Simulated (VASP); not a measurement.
# CaSi15C15 (a cell with a defect) in VASP: notebook

Aim: see how the results for CaSi15C15 (a cell with a defect) move with the level of theory and the settings. Levels: LDA, PBE. Tasks: single point.

Everything below comes from runs of VASP 6.6.1. Logs are shortened: lines on timing, memory, paths and dates and some standing lists are left out, and cuts for length are marked.

### 1 The cell of the first run

The cell holds a defect, 31 atoms: a = 7.586 Å, b = 7.586 Å, c = 7.586 Å, α = 109.47°, β = 109.47°, γ = 109.47°.

### 2 Single point, LDA

INCAR

```
SYSTEM = CaSi15C15
ALGO = Normal
EDIFF = 1E-6
ENCUT = 520
GGA = CA
GGA_COMPAT = .FALSE.
ISIF = 2
ISMEAR = -1
LASPH = .TRUE.
LCHARG = .FALSE.
LREAL = Auto
LWAVE = .FALSE.
NBANDS = 86
NELECT = 128.0
NELM = 120
PREC = Accurate
SIGMA = 0.01
```

KPOINTS

```
Automatic mesh
0
Gamma
  1 1 1
  0.25 0.25 0.25
```

POSCAR

```
CaSi15C15
1.0
   -4.3797049987      4.3797049987     -4.3797049987
    4.3797049987      4.3797049987      4.3797049987
    4.3797049987     -4.3797049987     -4.3797049987
Si Ca C
15 1 15
Direct
   -0.0078128575     -0.0077064471      0.7287551281
   -0.0005898188      0.2512723541      0.5034863361
   -0.0004445266      0.5034923711      0.2512206782
   -0.0077267555      0.7284080804     -0.0077185783
    0.2513743547     -0.0007982062      0.5037742715
    0.2513639977      0.5035970792     -0.0006068953
    0.2499297558      0.7491521952      0.7491694710
    0.5038819784     -0.0010468015      0.2513315909
    0.5037818887      0.2513313477     -0.0009964529
    0.5006979195      0.5007163185      0.7527489105
    0.5004737982      0.7525111178      0.5004583016
    0.7291613289     -0.0078584870     -0.0079637954
    0.7491107829      0.2496214701      0.7489418392
    0.7531040245      0.5009244162      0.5008546959
    0.7492102603      0.7489985466      0.2496874248
    0.2049600775      0.2039335649      0.2043688506
   -0.0011360949      0.2502526170      0.7560990526
    0.0043765129      0.5020578204      0.5020360370
   -0.0010963978      0.7561363139      0.2502215888
    0.2502312595     -0.0012631261      0.7563447359
    0.2509271374      0.2507075118      0.5397529956
    0.2508408656      0.5390318121      0.2506830903
    0.2502589721      0.7561916823     -0.0012502724
    0.5020656321      0.0040209533      0.5019968383
    0.5407557313      0.2507169825      0.2507708706
    0.5021048464      0.5020254693      0.0041244695
    0.4973537264      0.7460996811      0.7460618289
    0.7564439321     -0.0013077319      0.2501574926
    0.7563696782      0.2502012730     -0.0013003280
    0.7461489716      0.4971446079      0.7460487385
    0.7461478916      0.7461219920      0.4972088810
```

Potentials or basis: VASP PAW LDA potentials, release 64 (Si, Ca_sv, C).

On the command line:

```
$ cat potpaw_LDA.64/Si/POTCAR potpaw_LDA.64/Ca_sv/POTCAR potpaw_LDA.64/C/POTCAR > POTCAR
$ mpirun -np 1 vasp_std > vasp.out
```

OUTCAR:

```text
SYSTEM = CaSi15C15
   EDIFF = 1E-6
   ENCUT = 520
   GGA = CA
   ISIF = 2
   ISMEAR = -1
   LASPH = .TRUE.
   LREAL = Auto
   NELECT = 128.0
   NELM = 120
   PREC = Accurate

 ion  position               nearest neighbor table
   1  0.992  0.992  0.729-  31 1.83  17 1.88  20 1.88  16 2.95  15 2.97   5 3.00   2 3.00  14 3.05
                            11 3.05  13 3.10   7 3.11
   2  0.999  0.251  0.503-  21 1.84  18 1.89  28 1.89  17 1.92   1 3.00   8 3.07  13 3.07   6 3.07
                            14 3.07   7 3.08  10 3.10  15 3.11   5 3.12   3 3.12  16 3.15
   3  1.000  0.503  0.251-  22 1.84  18 1.89  29 1.90  19 1.92   4 3.00   5 3.07   9 3.07  15 3.07
                            14 3.07   7 3.08  11 3.10  13 3.11   6 3.12   2 3.12  16 3.15
   4  0.992  0.728  0.992-  30 1.83  19 1.88  23 1.88  16 2.95  13 2.97   3 3.00   6 3.00  14 3.05
                            10 3.05  15 3.10   7 3.10
   5  0.251  0.999  0.504-  21 1.84  24 1.89  19 1.90  20 1.92   1 3.00   9 3.07   7 3.07   3 3.07
                            11 3.07  13 3.08  10 3.11  15 3.11   2 3.12   8 3.13  16 3.14
   6  0.251  0.504  0.999-  22 1.84  26 1.89  17 1.90  23 1.92   4 3.00   8 3.07   7 3.07   2 3.07
                            10 3.07  15 3.08  11 3.10  13 3.11   3 3.12   9 3.13  16 3.15
   7  0.250  0.749  0.749-  18 1.87  20 1.88  23 1.88  27 1.89  12 2.97   5 3.07   6 3.07  14 3.08
                             2 3.08   3 3.08  10 3.09  11 3.09   4 3.10   1 3.11   8 3.11   9 3.11
   8  0.504  0.999  0.251-  25 1.84  24 1.89  23 1.90  28 1.92  12 3.00  15 3.07   6 3.07   2 3.07
                            11 3.07  13 3.08  14 3.11   7 3.11   9 3.13   5 3.13  16 3.14
   9  0.504  0.251  0.999-  25 1.84  26 1.89  20 1.89  29 1.92  12 3.00   5 3.07  13 3.07  10 3.07
                             3 3.07  15 3.08  14 3.11   7 3.11   6 3.13   8 3.13  16 3.14
  10  0.501  0.501  0.753-  21 1.82  27 1.89  30 1.89  26 1.90  12 3.05   4 3.05   9 3.07   6 3.07
                            15 3.08   7 3.09  13 3.09   2 3.10   5 3.11  11 3.12  14 3.12
  11  0.500  0.753  0.500-  22 1.82  27 1.89  31 1.89  24 1.90  12 3.05   1 3.05   8 3.07   5 3.07
                            13 3.08   7 3.09  15 3.09   3 3.10   6 3.10  10 3.12  14 3.12
  12  0.729  0.992  0.992-  27 1.83  29 1.88  28 1.88  16 2.96   7 2.97   9 3.00   8 3.00  10 3.05
                            11 3.05  13 3.10  15 3.10
  13  0.749  0.250  0.749-  24 1.87  29 1.88  17 1.88  30 1.89   4 2.97   9 3.07   2 3.07  11 3.08
                             8 3.08   5 3.08  14 3.09  10 3.09   1 3.10  12 3.10   6 3.11   3 3.11
  14  0.753  0.501  0.501-  25 1.82  31 1.89  30 1.89  18 1.90   1 3.05   4 3.05   2 3.07   3 3.07
                             7 3.08  15 3.09  13 3.09   9 3.11   8 3.11  11 3.12  10 3.12
  15  0.749  0.749  0.250-  26 1.87  28 1.88  19 1.88  31 1.89   1 2.97   8 3.07   3 3.07  10 3.08
                             9 3.08   6 3.08  14 3.09  11 3.09   4 3.10  12 3.10   5 3.11   2 3.11
  16  0.205  0.204  0.204-  22 2.33  21 2.33  25 2.34   4 2.95   1 2.95  12 2.96   8 3.14   5 3.14
                             9 3.14   6 3.15   2 3.15   3 3.15
  17  0.999  0.250  0.756-  13 1.88   1 1.88   6 1.90   2 1.92
  18  0.004  0.502  0.502-   7 1.87   2 1.89   3 1.89  14 1.90
  19  0.999  0.756  0.250-  15 1.88   4 1.88   5 1.90   3 1.92
  20  0.250  0.999  0.756-   7 1.88   1 1.88   9 1.89   5 1.92
  21  0.251  0.251  0.540-  10 1.82   5 1.84   2 1.84  16 2.33
  22  0.251  0.539  0.251-  11 1.82   3 1.84   6 1.84  16 2.33
  23  0.250  0.756  0.999-   7 1.88   4 1.88   8 1.90   6 1.92
  24  0.502  0.004  0.502-  13 1.87   8 1.89   5 1.89  11 1.90
  25  0.541  0.251  0.251-  14 1.82   8 1.84   9 1.84  16 2.34
  26  0.502  0.502  0.004-  15 1.87   9 1.89   6 1.89  10 1.90
  27  0.497  0.746  0.746-  12 1.83  10 1.89  11 1.89   7 1.89
  28  0.756  0.999  0.250-  15 1.88  12 1.88   2 1.89   8 1.92
  29  0.756  0.250  0.999-  13 1.88  12 1.88   3 1.90   9 1.92
  30  0.746  0.497  0.746-   4 1.83  14 1.89  10 1.89  13 1.89
  31  0.746  0.746  0.497-   1 1.83  14 1.89  11 1.89  15 1.89

  LATTYP: Found a body centered cubic cell.
 ALAT       =     8.7594099974

  Lattice vectors:

 A1 = (  -4.3797049987,   4.3797049987,  -4.3797049987)
 A2 = (   4.3797049987,   4.3797049987,   4.3797049987)
 A3 = (   4.3797049987,  -4.3797049987,  -4.3797049987)

Analysis of symmetry for initial positions (statically):
=====================================================================
 Subroutine PRICEL returns:
 Original cell was already a primitive cell.

 Routine SETGRP: Setting up the symmetry group for a
 body centered cubic supercell.

 Subroutine GETGRP returns: Found  1 space group operations
 (whereof  1 operations were pure point group operations)
 out of a pool of 48 trial point group operations.

The static configuration has the point symmetry C_1 .

Analysis of symmetry for dynamics (positions and initial velocities):
=====================================================================
 Subroutine PRICEL returns:
 Original cell was already a primitive cell.
[... 102 lines left out ...]

 Generating k-lattice:

  Cartesian coordinates                     Fractional coordinates (reciprocal lattice)
     0.000000000  0.114162940 -0.114162940     1.000000000  0.000000000  0.000000000
     0.114162940  0.114162940  0.000000000     0.000000000  1.000000000  0.000000000
     0.114162940  0.000000000 -0.114162940     0.000000000  0.000000000  1.000000000

  Length of vectors
     0.161450778  0.161450778  0.161450778

  Shift w.r.t. Gamma in fractional coordinates (k-lattice)
     0.250000000  0.250000000  0.250000000

 Subroutine IBZKPT returns following result:
 ===========================================

 Found      1 irreducible k-points:

 Following reciprocal coordinates:
            Coordinates               Weight
  0.250000  0.250000  0.250000      2.000000
   k-points           NKPTS =      1   k-points in BZ     NKDIM =      1   number of bands    NBANDS=     86
   number of dos      NEDOS =    301   number of ions     NIONS =     31
   total plane-waves  NPLWV = 175616
   dimension x,y,z NGX =    56 NGY =   56 NGZ =   56
   dimension x,y,z NGXF=   112 NGYF=  112 NGZF=  112
   ions per type =              15   1  15
   NGX,Y,Z   is equivalent  to a cutoff of  12.27, 12.27, 12.27 a.u.
   NGXF,Y,Z  is equivalent  to a cutoff of  24.55, 24.55, 24.55 a.u.
 SYSTEM =  CaSi15C15
   PREC   = accura    normal or accurate (medium, high low for compatibility)
   ISTART =      0    job   : 0-new  1-cont  2-samecut
   ICHARG =      2    charge: 1-file 2-atom 10-const
   ISPIN  =      1    spin polarized calculation?
   LNONCOLLINEAR =      F non collinear calculations
   LSORBIT =      F    spin-orbit coupling
   LASPH  =      T    aspherical Exc in radial PAW
   ENCUT  =  520.0 eV  38.22 Ry    6.18 a.u.  14.10 14.10 14.10*2*pi/ulx,y,z
   NELM   =    120;   NELMIN=  2; NELMDL= -5     # of ELM steps
   EDIFF  = 0.1E-05   stopping-criterion for ELM
   LREAL  =      T    real-space projection
   EDIFFG = 0.1E-04   stopping-criterion for IOM
   NSW    =      0    number of steps for IOM
   IBRION =     -1    ionic relax: 0-MD 1-quasi-New 2-CG
   NFREE  =      0    steps in history (QN), initial steepest desc. (CG)
   ISIF   =      2    stress and relaxation
   ISYM   =      2    0-nonsym 1-usesym 2-fastsym
   POTIM  = 0.5000    time-step for ionic-motion
   TEBEG  =    0.0;   TEEND  =   0.0 temperature during run
   PSTRESS=    0.0 pullay stress
   NELECT =     128.0000    total number of electrons
   NUPDOWN=      -1.0000    fix difference up-down
   EMIN   =  10.00;   EMAX   =-10.00  energy-range for DOS
   EFERMI =   0.00;   METHOD = LEGACY
   ISMEAR =    -1;   SIGMA  =   0.01  broadening in eV -4-tet -1-fermi 0-gaus
   EFERMI_NEDOS =   21; number of points for ismear=-14 and -15
   IALGO  =     38    algorithm
   IMIX   =      4    mixing-type and parameters
     AMIX     =   0.40;   BMIX     =  1.00
     AMIX_MAG =   1.60;   BMIX_MAG =  1.00
  volume/ion in A,a.u.               =      10.84        73.15
  Fermi-wavevector in a.u.,A,eV,Ry     =   1.186716  2.242567 19.161000  1.408294
  Thomas-Fermi vector in A             =   2.322882
   LORBIT       =      0    0 simple, 1 ext, 2 COOP (PROOUT), +10 PAW based schemes
   GGA     = CA    functional components
   LHFCALC =     F    Hartree Fock is set to
   AEXX    =    0.0000 exact exchange contribution
   IVDW    =     0    specifies the selected vdW correction
   LEPSILON=     F    determine dielectric tensor
   LRPA    =     F    only Hartree local field effects (RPA)
 non-spin polarized calculation
  energy-cutoff  :      520.00
  volume of cell :      336.04
 maximum number of plane-waves:      9024
 NGX is ok and might be reduce to    56
   NGX = 29   NGY = 29   NGZ = 29

 number of electron     128.0000001 magnetization

 Free energy of the ion-electron system (eV)
  ---------------------------------------------------
  ext. energy  EPLUGINS =         0.00000000
  ---------------------------------------------------
  free energy    TOTEN  =      -261.87369969 eV

  energy without entropy =     -261.84599221  energy(sigma->0) =     -261.85984595

 E-fermi :   7.7541     XC(G=0): -11.3597

 val. band max:        7.7534825080   @ k =   0.2500   0.2500   0.2500
 cond. band min:       7.7546963137   @ k =   0.2500   0.2500   0.2500
 fundamental gap:      0.0012138057
 Fermi energy:         7.7540894109

 k-point     1 :       0.2500    0.2500    0.2500
  band No.  band energies     occupation
      1     -30.9663      2.00000
      2     -12.5069      2.00000
      3     -12.5043      2.00000
      4     -12.4062      2.00000
      5      -6.4639      2.00000
      6      -6.4631      2.00000
[... 68 lines left out ...]
     75      11.4956      0.00000
     76      11.5926      0.00000
 [bands above 76 left out]

------------------------ aborting loop because EDIFF is reached ----------------------------------------

  FORCE on cell =-STRESS in cart. coord.  units (eV):
  Direction    XX          YY          ZZ          XY          YZ          ZX
  --------------------------------------------------------------------------------------
  -------------------------------------------------------------------------------------
  Total      -23.9305310    -23.8362491    -23.7579468      3.2659740     -3.1413548     -3.2108947
  in kB     -114.0954565   -113.6459412   -113.2726133     15.5714384    -14.9772819    -15.3088327
  external PRESSURE =    -113.6713370 kB  Pullay stress =       0.0000000 kB

 VOLUME and BASIS-vectors are now :
 -----------------------------------------------------------------------------
  energy-cutoff  :      520.00
  volume of cell :      336.04
      direct lattice vectors                 reciprocal lattice vectors
    -4.379704999  4.379704999 -4.379704999     0.000000000  0.114162940 -0.114162940
     4.379704999  4.379704999  4.379704999     0.114162940  0.114162940  0.000000000
     4.379704999 -4.379704999 -4.379704999     0.114162940  0.000000000 -0.114162940

 POSITION                                       TOTAL-FORCE (eV/Angst)
 -----------------------------------------------------------------------------------
      3.19220      5.49971     -3.19127        -0.067067      0.100696      0.066583
     -1.07150      3.27250     -5.48174        -0.020992     -0.008814     -0.008193
     -1.07234      5.48263     -3.27288        -0.019902      0.000784      0.007367
      3.19025      3.19018     -5.50155        -0.065174     -0.059516     -0.097635
      5.48165      3.27077      1.06888        -0.001601     -0.002552      0.027478
      5.48175     -1.07054     -3.27234        -0.000790     -0.025305      0.010800
[... 23 lines left out ...]
      2.17691      2.17779     -4.35804         0.028537      0.025262     -0.038525
      2.17751      4.35807     -2.17774         0.022169      0.039249     -0.024781
 -----------------------------------------------------------------------------------
    total drift:                               -0.038777     -0.029347      0.034326

  FREE ENERGIE OF THE ION-ELECTRON SYSTEM (eV)
  ---------------------------------------------------
  free  energy   TOTEN  =      -261.8736996877 eV

  energy  without entropy=     -261.8459922085  energy(sigma->0) =     -261.85984595
```

Run time: 85 s. Hardware: 1 thread of Intel Xeon (Emerald Rapids), shared host; peak memory 0.34 GiB.

Results:

- Free energy: -261.8737 eV
- Largest force: 0.143 eV/Å

Forces on the atoms (eV/Å):
```
Si  -0.067  0.101  0.067
Si  -0.021 -0.009 -0.008
Si  -0.020  0.001  0.007
Si  -0.065 -0.060 -0.098
Si  -0.002 -0.003  0.027
Si  -0.001 -0.025  0.011
Si   0.020  0.002 -0.010
Si  -0.002  0.010  0.034
Si  -0.003 -0.033 -0.018
Si  -0.017 -0.002  0.003
Si  -0.011  0.001 -0.003
Si   0.107 -0.069  0.065
Si   0.006  0.010 -0.020
Si  -0.011 -0.014  0.009
Si   0.010  0.019 -0.012
Ca   0.031  0.038 -0.041
C   -0.018  0.014  0.026
C    0.001 -0.004  0.009
C   -0.018 -0.032 -0.019
C   -0.030  0.019  0.019
C    0.014  0.000 -0.003
C    0.016  0.014  0.005
C   -0.029 -0.016 -0.021
C   -0.011 -0.014 -0.005
C    0.010  0.005  0.003
C   -0.009  0.005  0.011
C    0.044  0.019 -0.020
C    0.011 -0.025  0.019
C    0.012 -0.017  0.028
C    0.029  0.025 -0.039
C    0.022  0.039 -0.025
```

Caveat: the k points lie up to 1.01 Å⁻¹ apart, too coarse for converged energies, forces and pressures; the cell carries a net charge on a neutralising background, which shifts energy and pressure; the cell is charged against a uniform background, so pressure and absolute levels hang on convention.

(Continued in part 2 of 2.)
